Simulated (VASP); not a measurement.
NdN, 2 atoms in the cell. It takes space group Fm-3m (No. 225, cubic). The conventional cell has a = 5.132 Å, b = 5.132 Å, c = 5.132 Å, α = 90.00°, β = 90.00°, γ = 90.00°. Nd (site symmetry m-3m) has 6 N at 2.57 Å as nearest neighbours. Around N (site symmetry m-3m) lie 6 Nd at 2.57 Å. 

| Quantity | Value |
| --- | --- |
| Program | VASP 6.6.1 |
| Task | single point |
| Functional | RPBE |
| Potentials or basis | VASP PAW PBE potentials, release 64 (Nd_3, N), 4f in core |
| Cutoff | 600 eV |
| k mesh | 9 × 9 × 9 |
| Occupations | gaussian, width 0.02 eV |
| Spin | collinear spin, ferromagnetic start |
| Starting moments | [3.0, 0.0] μB |
| Further INCAR settings | ALGO = Normal; EDIFF = 1.00e-07 |

Potentials or basis: VASP PAW PBE potentials, release 64 (Nd_3, N), 4f in core.

Command:

```console
$ python run.py
```

Hardware: 1 thread of Intel(R) Xeon(R) Platinum 8488C (Sapphire Rapids), with other jobs on the host.

Question: Estimate the wall time of this run.

Answer: It took 46 s on 1 thread of Intel(R) Xeon(R) Platinum 8488C (Sapphire Rapids), with other jobs on the host, peak memory 0.21 GiB. Counts: scf iterations 16, k points 35.
